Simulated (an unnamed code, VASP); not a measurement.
# Cross-check of CaF2 (Fluorite) between VASP and the unnamed code, part 2 of 2

Wanted: the spread between two codes on one cell, functional and k mesh.  The cell comes out of the VASP series on this material, whose earlier steps may have relaxed, scaled or displaced it; both programs get it as it stands.

VASP 6.6.1 and the unnamed code.

So far. Step 4 (Differences): The walks stopped with 0.00 GPa left in the unnamed code and -0.02 GPa in VASP; each walk ends within a tolerance, so the volume difference is uncertain by about these residues over the bulk modulus, most in soft cells.

## 5. VASP: zone-centre phonons, PBEsol

Level of this step: PBEsol; plane waves and PAW (Ca_sv, F) (VASP).

Second derivatives magnify differences that forces hide, and they need a tight electronic threshold. The cell compared in this pair holds 39.97 Å³, against 38.01 Å³ for the pair before.

Contents of INCAR:

```
SYSTEM = CaF2
PREC = Accurate
ENCUT = 520
EDIFF = 1E-08
NELM = 100
ISMEAR = 0
SIGMA = 0.03
LREAL = .FALSE.
ALGO = Normal
GGA = PS
NBANDS = 18
LORBIT = 11
LWAVE = .FALSE.
LCHARG = .FALSE.
KPAR = 2
IBRION = 8
LEPSILON = .TRUE.
ISIF = 2
```

Contents of POSCAR:

```
CaF2
1.0
    0.0000000000      2.7137062880      2.7137062880
    2.7137062880      0.0000000000      2.7137062880
    2.7137062880      2.7137062880      0.0000000000
Ca F
1 2
Direct
    0.0000000000      0.0000000000      0.0000000000
    0.7500000000      0.7500000000      0.7500000000
    0.2500000000      0.2500000000      0.2500000000
```

Contents of KPOINTS:

```
Automatic mesh
0
Gamma
8 8 8
0 0 0
```

PAW data sets: Ca_sv and F (PBE family, release 64).

Started as:

```console
$ mpirun -np 2 vasp_std
```

Numbers of over 12 decimals in the logs are rounded to 6 here.

Output:

```text
[banner, memory and clock lines left out]
running    2 mpi-ranks, on    1 nodes
[...]
|                                                                             |
|               ----> ADVICE to this user running VASP <----                  |
|                                                                             |
|     You enforced a specific xc type in the INCAR file but a different       |
|     [... a line on the potential file left out ...]
|     I HOPE YOU KNOW WHAT YOU ARE DOING!                                     |
|                                                                             |

 LDA part: xc-table for (Slater+PW92), standard interpolation
 POSCAR, INCAR and KPOINTS ok, starting setup
[...]
entering main loop
       N       E                     dE             d eps       ncg     rms          rms(c)
DAV:   1     0.219402184880E+03    0.21940E+03   -0.13527E+04  1044   0.135E+03
DAV:   2    -0.790246110976E+01   -0.22730E+03   -0.22053E+03  1284   0.364E+02
[...]
RMM:  28    -0.410260295578E+00   -0.48953E-07   -0.13129E-07  4401   0.568E-05    0.250E-05
 first order change of Fermi-energy   0.61765E-04
 force on displaced ion       1 direction 1 :  -4.624   0.000   0.000
 Born effective charge ion    1 direction 1 :   2.370   0.000   0.000
 Linear response progress:
  Degree of freedom:   2/  2
       N       E                     dE             d eps       ncg     rms          rms(c)
RMM:   1    -0.541074060688E+00   -0.54107E+00    0.52364E-01  6728   0.447E+00
RMM:   2    -0.529841205922E+00    0.11233E-01   -0.15714E-02  5706   0.929E-01    0.834E-02
RMM:   3    -0.531201971925E+00   -0.13608E-02   -0.14335E-03  6905   0.205E-01    0.458E-02
RMM:   4    -0.532974449429E+00   -0.17725E-02   -0.61845E-04  6739   0.130E-01    0.114E-02
[...]
RMM:  14    -0.533087961501E+00   -0.49398E-07    0.35625E-08  8953   0.491E-05    0.544E-06
RMM:  15    -0.533088002021E+00   -0.40521E-07    0.61944E-08  8651   0.249E-05    0.140E-06
RMM:  16    -0.533087997160E+00    0.48617E-08    0.89148E-09  8675   0.126E-05    0.152E-06
 first order change of Fermi-energy   0.37247E-04
 force on displaced ion       2 direction 1 :  -4.698   0.000   0.000
 Born effective charge ion    2 direction 1 :  -1.186   0.000   0.000
 Born effective charges drift removed
 Linear response finished
```

Hardware: 2 MPI ranks of Intel Xeon Platinum 8488C (Sapphire Rapids), shared host.

Parts of OUTCAR (step 5):

```text
  Total       -0.0098370     -0.0098370     -0.0098370      0.0000000      0.0000000      0.0000000
  in kB       -0.3943258     -0.3943258     -0.3943258      0.0000000      0.0000000      0.0000000
  external PRESSURE =      -0.3943258 kB  Pullay stress =       0.0000000 kB

 POSITION                                       TOTAL-FORCE (eV/Angst)
 -----------------------------------------------------------------------------------
      0.00000      0.00000      0.00000         0.000000     -0.000000     -0.000000
      4.07056      4.07056      4.07056        -0.000000     -0.000000     -0.000000
      1.35685      1.35685      1.35685         0.000000      0.000000      0.000000
 -----------------------------------------------------------------------------------
    total drift:                                0.000000     -0.000000      0.000000

 MACROSCOPIC STATIC DIELECTRIC TENSOR (including local field effects in DFT)
 ------------------------------------------------------
           2.311820    -0.000000     0.000000
           0.000000     2.311820     0.000000
          -0.000000     0.000000     2.311820
 ------------------------------------------------------

 MACROSCOPIC STATIC DIELECTRIC TENSOR IONIC CONTRIBUTION
 ------------------------------------------------------
           5.516280     0.000000     0.000000
           0.000000     5.516280     0.000000
           0.000000     0.000000     5.516280
 ------------------------------------------------------

[... 1 part as in an earlier step ...]

[... 1 further part left out ...]
```

Energies printed during the response cycles are not total energies of the cell. The PAW data sets were made with PBE, which is usual practice but a small mismatch for other functionals.

## 6. The unnamed code: zone-centre phonons, PBEsol

The same cell, functional and mesh now go to the unnamed code, which takes its cutoff from its data sets.

Contents of input.yaml:

```yaml
crystal:
  lattice:
    - [0.0, 2.713706288, 2.713706288]
    - [2.713706288, 0.0, 2.713706288]
    - [2.713706288, 2.713706288, 0.0]
  atoms:
    - { symbol: Ca, position: [0.0, 0.0, 0.0] }
    - { symbol: F, position: [0.75, 0.75, 0.75] }
    - { symbol: F, position: [0.25, 0.25, 0.25] }
hamiltonian:
  xc: pbesol
  pseudopotentials: { kind: paw }
kpoints:
  mp_grid: { grid: [8, 8, 8] }
scf:
  occupations: { method: fixed }
phonons:
  method: dfpt
  qpoints: [[0, 0, 0]]
  dielectric: true
  rigid_motions: translations
```

Started as:

```console
$ dft run input.yaml --threads 4 --pin off --max-ram 9216MiB --backend cpu --events-out ev --progress --plain --runs-dir out
```

Output:

```text
[...]
Crystal: 3 atoms, lattice volume = 39.969 Å³
Basis set: ecut = 420 eV, 749 PW (Γ), exchange–correlation on 54×54×54 points (8 copies of the dense FFT grid, shifted against one another)
Bands: 16, of which v1, the nominal top of the filled ones, is band 12 counted from 1 (11 counted from 0)
Symmetry: 48 space group operations
k-points: 95 of 512 (irreducible under 4 space group operations, time reversal used)
[...]
ω (cm⁻¹)  modes    IR ((D/Å)²/amu)
        246.37      2            13.3364
        316.91      3             0.0000
        462.57      1             6.6682
--- Phonons (arbitrary-q DFPT): 1 explicit q-point ---
  q = [0, 0, 0] (of the zone-centre solve; hermiticity 4.08e-7, symmetrization 2.27e-9): -0.00 -0.00 0.00 246.37 246.37 246.37 316.91 316.91 316.91
  sum rule: each row above includes the acoustic sum rule's correction from the zone centre's row sums; it moved no ω² by more than (1.23 cm⁻¹)²
[key lines of the parts left out:]
SCF converged after 7 iterations
Free energy (F): -3400.887255 eV
Fermi energy:    3.396087 eV
```

Run time: 8.4 s. Hardware: 4 threads of Arm Neoverse V1, shared host; peak memory 0.52 GiB; 32 s of CPU time.

## 7. Comparison

What differs besides the data sets and the points named for the pairs above, as far as they apply: the unnamed code makes its cores anew for this functional, VASP keeps those of its PBE data sets; VASP leaves aspherical gradient terms in its spheres out (LASPH is not set), the unnamed code keeps them. Total energies have different zeros and are not compared.

Compared:

| quantity | unnamed code | VASP | difference |
| --- | --- | --- | --- |
| ε∞ xx | 2.32 | 2.31 | +0.42 % |
| ε∞ yy | 2.32 | 2.31 | +0.42 % |
| ε∞ zz | 2.32 | 2.31 | +0.42 % |
| Born charge of Ca1 (mean of the diagonal) (e) | 2.37 | 2.37 | 0.00 |
| Born charge of F2 (mean of the diagonal) (e) | -1.19 | -1.19 | 0.00 |
| mode 4 to 6 (cm⁻¹) | 246.4 | 253.5 | -2.81 % |
| mode 7 to 9 (cm⁻¹) | 316.9 | 318.7 | -0.58 % |

## 8. What came out

| Item | Value |
| --- | --- |
| difference in volume (relaxation of cell and atoms, LDA) | -0.63 % |
| difference in mode 4 to 6 (zone-centre phonons, PBEsol) | -2.8 % |

The difference in mode 4 to 6 is -2.8 % (zone-centre phonons, PBEsol), within the 3 % picked in this series as the mark of a large difference. Differences of this kind measure data sets and numerical settings, not the functional's error against experiment.

[Lines on the potential files, build, host, timing and source positions are cut from VASP's logs without a mark.]

[Logs are printed without paths, hosts, clocks, repeated set-up lines and the standing remarks that a program may print on its own settings, such as how far it seeks lower states.]

[Hosts, paths, dates, database ids (printed as entryN), source tags and the programs' standing remarks are cut or masked in the printed files.]
